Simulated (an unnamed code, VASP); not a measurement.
# BiTeI: VASP beside the unnamed code

Aim: how closely do two programs agree when they are given the same cell, functional and k mesh?

Main program and level: unnamed code; plane waves, with VASP 6.6.1 beside it; zone-centre phonons at LDA.

In doubt: the program warns that the response may not be converged on this k-mesh, which bears on the force constants and all frequencies.

**1. Set-up**

Symmetry: P3m1, No. 156, trigonal system. Conventional cell: a = 4.396 Å, b = 4.396 Å, c = 7.223 Å, α = 90.00°, β = 90.00°, γ = 120.00°. Nearest to Bi lie 3 Te at 3.04 Å and 3 I at 3.25 Å. Nearest to I lie 3 Bi at 3.25 Å. Te has 3 Bi at 3.04 Å nearest. Farther neighbours and most contacts between anions are not listed.

Coordinates:

```cif
data_structure
_symmetry_space_group_name_H-M 'P 1'
_symmetry_Int_Tables_number 1
_cell_length_a 4.3957
_cell_length_b 4.3957
_cell_length_c 7.2227
_cell_angle_alpha 90.000
_cell_angle_beta 90.000
_cell_angle_gamma 120.000
_cell_volume 120.86
loop_
_atom_site_label
_atom_site_type_symbol
_atom_site_fract_x
_atom_site_fract_y
_atom_site_fract_z
_atom_site_occupancy
Bi1 Bi 0.00000 0.00000 0.92302 1
I2 I 0.33333 0.66667 0.20451 1
Te3 Te 0.66667 0.33333 0.69177 1
```

**2. The unnamed code: zone-centre phonons, LDA**

The unnamed code runs on its default PAW (the set named soft_2) files.

Second derivatives magnify differences that forces hide, and they need a tight electronic threshold.

Contents of input.yaml:

```yaml
crystal:
  lattice:
    - [4.3956872641, 0.0, 0.0]
    - [-2.1978436321, 3.8067768378, 0.0]
    - [0.0, 0.0, 7.22271835]
  atoms:
    - { symbol: Bi, position: [0.0, 0.0, 0.9230203955] }
    - { symbol: I, position: [0.3333333333, 0.6666666667, 0.2045117012] }
    - { symbol: Te, position: [0.6666666667, 0.3333333333, 0.6917678933] }
hamiltonian:
  xc: lda
  pseudopotentials: { kind: paw }
kpoints:
  mp_grid: { grid: [8, 8, 4] }
scf:
  occupations: { method: fixed }
phonons:
  method: dfpt
  qpoints: [[0, 0, 0]]
  dielectric: true
  rigid_motions: translations
```

Run with:

```bash
$ dft run input.yaml --threads 4 --pin off --max-ram 9216MiB --backend cpu --events-out ev --progress --plain --runs-dir out
```

Numbers of over 12 decimals in the logs are rounded to 6 here.

Log:

```text
Engine: dft, aarch64-unknown-linux-gnu
Pseudopotentials: kind: paw
Pseudopotential: Bi, paw, valence charge 15, recommended cutoff 420 eV (normal), Bi.paw
Pseudopotential: I, paw, valence charge 17, recommended cutoff 420 eV (normal), I.paw
Pseudopotential: Te, paw, valence charge 16, recommended cutoff 420 eV (normal), Te.paw
Functional definition: SPW92
  exchange = slater_x
  correlation = pw_c
Crystal: 3 atoms, lattice volume = 120.861 Å³
Basis set: ecut = 420 eV, 2347 PW (Γ), exchange–correlation on 60×60×100 points (8 copies of the dense FFT grid, shifted against one another)
Bands: 29, of which v1, the nominal top of the filled ones, is band 24 counted from 1 (23 counted from 0)
Symmetry: 6 space group operations
k-points: 78 of 256 (irreducible under 2 space group operations, time reversal used)
Non-local potential: Bi, projectors of the file, l = 0: 2, l = 1: 2, l = 2: 2, l = 3: 2
Non-local potential: I, projectors of the file, l = 0: 2, l = 1: 2, l = 2: 2, l = 3: 2
Non-local potential: Te, projectors of the file, l = 0: 2, l = 1: 2, l = 2: 2, l = 3: 2
PAW form: soft (Blöchl's): semilocal exchange-correlation on the pseudo side does not see the compensation charge
PAW frozen core: Bi, regenerated for the run's functional, and the local potential with it (the file was generated under x = pbe(κ = 0.804, μ = 0.219515), c = pbe(β = 0.066725))
PAW frozen core: I, regenerated for the run's functional, and the local potential with it (the file was generated under x = pbe(κ = 0.804, μ = 0.219515), c = pbe(β = 0.066725))
PAW frozen core: Te, regenerated for the run's functional, and the local potential with it (the file was generated under x = pbe(κ = 0.804, μ = 0.219515), c = pbe(β = 0.066725))
PAW one-centre angular grid: Bi, 590 points (default); XC on 64 Gauss nodes
PAW one-centre angular grid: I, 590 points (default); XC on 64 Gauss nodes
PAW one-centre angular grid: Te, 590 points (default); XC on 64 Gauss nodes
Initial density: superposition of atomic densities (neutral atoms: chi_scale 0, normalization atom), corrected by the library's trained network
Initial wavefunctions: pseudopotential atomic-orbital guess
Functional: x = slater, c = lda
SCF iter   1: F=—  HF=-26269.837699 eV  |F-HF|=—  |Δ(HF+E_count)|=         —  Δρ=3.96e-3  dr2=1.60e-2  ethr=1.77e-3  ⟨swp⟩=5.9  Hψ=8677  notcnv=0  defer=225
preconditioner: auto → Resta (q_TF=auto, 2.339 Å⁻¹)  ε∞=3.6  [insulator: Δε(μ)=1.154 eV  Ē_g=8.895 eV  n_scr=22 (ndim 8)  ℏωp=14.3 eV  f_vac=0.107  ε∞_Penn≈3.6]
SCF iter   2: F=—  HF=-26269.832554 eV  |F-HF|=—  |Δ(HF+E_count)|=   5.14e-3  Δρ=2.09e-3  dr2=2.65e-3  ethr=3.34e-5  ⟨swp⟩=3.1  Hψ=4573  notcnv=0  defer=231
SCF iter   3: F=—  HF=-26269.832278 eV  |F-HF|=—  |Δ(HF+E_count)|=   2.76e-4  Δρ=5.59e-4  dr2=4.63e-4  ethr=5.51e-6  ⟨swp⟩=2.5  Hψ=4025  notcnv=0  defer=231
SCF iter   4: F=—  HF=-26269.832242 eV  |F-HF|=—  |Δ(HF+E_count)|=   3.62e-5  Δρ=1.52e-4  dr2=3.53e-5  ethr=9.64e-7  ⟨swp⟩=2.2  Hψ=2583  notcnv=0  defer=231
SCF iter   5: F=—  HF=-26269.832246 eV  |F-HF|=—  |Δ(HF+E_count)|=   3.96e-6  Δρ=3.46e-5  dr2=3.30e-6  ethr=7.35e-8  ⟨swp⟩=2.9  Hψ=3700  notcnv=0  defer=201
SCF iter   6: F=—  HF=-26269.832247 eV  |F-HF|=—  |Δ(HF+E_count)|=   7.01e-7  Δρ=1.44e-5  dr2=4.63e-7  ethr=6.87e-9  ⟨swp⟩=2.1  Hψ=3512  notcnv=0  defer=182
SCF iter   7: F=—  HF=-26269.832247 eV  |F-HF|=—  |Δ(HF+E_count)|=   2.46e-7  Δρ=3.51e-6  dr2=3.99e-8  ethr=9.65e-10  ⟨swp⟩=2.5  Hψ=3258  notcnv=0  defer=182
SCF iter   8: F=—  HF=-26269.832247 eV  |F-HF|=—  |Δ(HF+E_count)|=   2.24e-8  Δρ=1.13e-6  dr2=2.23e-9  ethr=8.32e-11  ⟨swp⟩=2.2  Hψ=3259  notcnv=0  defer=182
SCF iter   9: F=—  HF=-26269.832247 eV  |F-HF|=—  |Δ(HF+E_count)|=   1.10e-9  Δρ=3.44e-7  dr2=1.84e-10  ethr=4.65e-12  ⟨swp⟩=2.0  Hψ=3939  notcnv=0  defer=182
SCF iter  10: F=-26269.832247 eV  HF=-26269.832247 eV  |F-HF|=0.00e0  |Δ(HF+E_count)|=  3.27e-11  Δρ=1.06e-7  dr2=1.58e-11  ethr=1.00e-12  ⟨swp⟩=16.1  Hψ=18393  notcnv=0
SCF 1 converged in 10 iterations: F = -26269.832247 eV  dr2 = 1.58e-11
  greatest PAW one-centre occupation: 1.000 electrons in one spin orbital (limit 2), on the I atom at site 1 (counted from 0), in its partial waves of l = 2
NSCF: frozen V_eff on 2 k-points
DFPT response loops at Γ: preconditioner auto → Resta (q_TF=auto, 2.339 Å⁻¹)  ε∞=7.1 (no band partly filled); β = 1.00, the filter's whole step (`scf.mixing.beta` (0.50) is not read by the response loops at its default; to damp them type it under 1.00, their step now; it binds the ground state too); Broyden in place of MSR1
── the response to a field inside a basis, on 8×8×4 k-points: an SCF that follows is theirs, and a resumed run solves both again ──
Bands: 25, of which v1, the nominal top of the filled ones, is band 24 counted from 1 (23 counted from 0)
k-points: 72 of 256 (irreducible under 2 space group operations, time reversal used)
Initial density: handed on by an earlier stage of this run
Initial wavefunctions: pseudopotential atomic-orbital guess (no wavefunctions were taken with the density)
Eigensolver: Dense (72 Hₖ)
SCF iter   1: F=—  HF=-26269.825321 eV  |F-HF|=—  |Δ(HF+E_count)|=         —  Δρ=7.69e-5  dr2=2.78e-6  ethr=1.00e-1
preconditioner: auto → Resta (q_TF=auto, 2.339 Å⁻¹)  ε∞=5.1  [insulator: Δε(μ)=1.356 eV  Ē_g=7.082 eV  n_scr=22 (ndim 8)  ℏωp=14.3 eV  f_vac=0.099  ε∞_Penn≈5.1]
SCF iter   2: F=—  HF=-26269.825321 eV  |F-HF|=—  |Δ(HF+E_count)|=   2.58e-7  Δρ=4.12e-5  dr2=7.68e-7  ethr=5.80e-9
SCF iter   3: F=-26269.825321 eV  HF=-26269.825321 eV  |F-HF|=4.87e-10  |Δ(HF+E_count)|=   2.68e-7  Δρ=5.82e-6  dr2=4.08e-8  ethr=1.60e-9
SCF 1 converged in 3 iterations: F = -26269.825321 eV  dr2 = 4.08e-8
DFPT response loops at Γ: preconditioner auto → Resta (q_TF=auto, 2.339 Å⁻¹)  ε∞=6.7 (no band partly filled); β = 1.00, the filter's whole step (`scf.mixing.beta` (0.50) is not read by the response loops at its default; to damp them type it under 1.00, their step now; it binds the ground state too); Broyden in place of MSR1
WARN: field response: ε∞ stands inside a basis, on 8×8×4 points; the force constants stand on the 8×8×4 k-mesh, whose period is 10.26 times the interband length at k = (0.0000, 0.0000, -0.5000), direct gap 1.266 eV, under 14: take them and everything formed from them as unconverged, and compare with a denser kpoints.mp_grid
SCF converged after 10 iterations
Free energy (F): -26269.832247 eV
Harris-Foulkes:  -26269.832247 eV  (|F-HF|=0.00e0)
Internal energy: -26269.832247 eV  (E = F + TS)
E sigma→0 (E₀):  -26269.832247 eV
Fermi energy:    5.827632 eV
--- Per-component energies (eV) ---
  E_band       = -829.409011
  E_kinetic    = 672.689726
  E_local      = -5426.868973  (includes V_loc(G=0)·N_el)
  E_nonlocal   = 174.270246
  E_hartree    = 2609.217914
  E_xc         = -401.606426
  E_vxc        = -377.927676  (∫ρ·V_xc dr)
  E_paw        = -19521.727460  (= ΣΔE_a)
  E_vpaw       = -1090.007329  (= ΣTr[D̂ρ^β])
  E_aug_tail   = -0.000669  (compensation charges beyond the density's cutoff)
  E_ewald      = -4377.261597
  E_core_change = 1.454991  (= ΣΔE_core)
  E_smearing   = -0.000000  (= −TS)
  E_closure    = 0.000000  (closes the sum)
  Σ components = -26269.832247   (vs F -26269.832247, Δ=0.00e0)
--- Band table (eV; the first three rows and the last of 78) ---
  k-point 0: bands = [... 20 lower, 4.6109, 5.2113, 5.2113, 5.2301, 7.3247, 8.0189, 8.0189, 11.6040, ... 1 higher]
  k-point 1: bands = [... 20 lower, 4.5861, 5.2653, 5.2653, 5.5082, 7.1755, 7.9419, 7.9419, 11.8592, ... 1 higher]
  k-point 2: bands = [... 20 lower, 4.5644, 5.3177, 5.3177, 5.7463, 7.0128, 7.8653, 7.8653, 11.7247, ... 1 higher]
  k-point 77: bands = [... 20 lower, 3.1515, 4.6589, 4.9416, 5.5622, 8.1677, 8.9176, 9.0177, 11.6907, ... 1 higher]
--- Phonons (Γ-DFPT): 6 representative perturbations + reference, on 78 of 256 k-points (Σ response iterations 18) ---
  k mesh reduced under 2 symmetry operations, with k and −k counted as one. Each operation leaves every solved perturbation unchanged. A smaller set is not considered because the run solves the response to a homogeneous field
  ASR residual: 8.555e-5 → 0.000e0 eV/Å²; symmetrization residual: 4.245e-5 eV/Å²
  ASR residual per site (eV/Å²): 3.21e-5 2.46e-5 8.55e-5
  Γ frequencies (cm⁻¹): 0.00 0.00 0.00 61.96 61.96 93.56 104.99 104.99 144.66
  ε∞ (high-frequency dielectric tensor):
       12.757884    -0.000000     0.000000
       -0.000000    12.757884     0.000000
        0.000000     0.000000     6.486110
  ε⁰ (static dielectric tensor: ions relaxed, cell fixed):
       33.191568    -0.000000     0.000000
       -0.000000    33.191568    -0.000000
        0.000000    -0.000000     7.158035
  ε⁰ − ε∞ (ionic part):
       20.433685    -0.000000     0.000000
       -0.000000    20.433685    -0.000000
        0.000000    -0.000000     0.671926
  softest optical mode at Γ: 61.96 cm⁻¹; the repairs (sum rule, projections) moved no ω² at Γ by more than (1.00 cm⁻¹)²
  Born effective charges Z* (e; rows j = field, columns β = displacement):
    site 0:
         5.44875   -0.00000    0.00000
        -0.00000    5.44875    0.00000
         0.00000    0.00000    1.27984
    site 1:
        -2.74718    0.00000   -0.00000
         0.00000   -2.74718   -0.00000
        -0.00000   -0.00000   -1.18304
    site 2:
        -2.70156    0.00000   -0.00000
         0.00000   -2.70156   -0.00000
        -0.00000   -0.00000   -0.09680
  Z* charge neutrality: 1.087e-2 e pre-enforcement
  solved inside a basis spanned on kpoints, on 8×8×4 k-points, its susceptibility summed on 14×14×8: ε∞ is read to err by 4.6e-2, Z* by 3.5e-2 e (field_mesh: kpoints solves on kpoints); Z* is corrected for what the basis lacks
  optical modes at Γ without the LO–TO term, one row a degenerate level:
      ω (cm⁻¹)  modes    IR ((D/Å)²/amu)
         61.96      2             7.2630
         93.56      1             0.2588
        104.99      2             4.6754
        144.66      1             0.1782
  optical modes at Γ + LO–TO along q̂ = [1.0000, 0.0000, 0.0000]:
      ω (cm⁻¹)  modes    IR ((D/Å)²/amu)
         61.96      1             3.6315
         81.92      1             0.9229
[...]
optical modes at Γ + LO–TO along q̂ = [0.0000, 1.0000, 0.0000]:
      ω (cm⁻¹)  modes    IR ((D/Å)²/amu)
[...]
93.56      1             0.2588
        104.99      1             2.3377
        128.10      1             5.0463
        144.66      1             0.1782
  optical modes at Γ + LO–TO along q̂ = [0.0000, 0.0000, 1.0000]:
      ω (cm⁻¹)  modes    IR ((D/Å)²/amu)
         61.96      2             7.2630
         97.11      1             0.2377
        104.99      2             4.6754
        146.42      1             0.1993
--- Phonons (arbitrary-q DFPT): 1 explicit q-point ---
  q = [0, 0, 0] (of the zone-centre solve; hermiticity 8.70e-6, symmetrization 2.59e-6): -0.00 0.00 0.00 61.96 61.96 93.56 104.99 104.99 144.66
  sum rule: each row above includes the acoustic sum rule's correction from the zone centre's row sums; it moved no ω² by more than (0.43 cm⁻¹)²
```

Run time: 2 min. Hardware: 4 threads of Arm Neoverse V1, shared host; peak memory 1.4 GiB.

Reading the cycles: dr2 is the Hartree energy of the density residual (eV), the measure of convergence; HF is the Harris–Foulkes estimate of the energy, which meets the free energy F at convergence.

(Continued in part 2 of 3.)

[Lines on the potential files, build, host, timing and source positions are cut from VASP's logs without a mark.]

[Logs are printed without paths, hosts, clocks, repeated set-up lines and the standing remarks that a program may print on its own settings, such as how far it seeks lower states.]

[Hosts, paths, dates, database ids (printed as entryN), source tags and the programs' standing remarks are cut or masked in the printed files.]
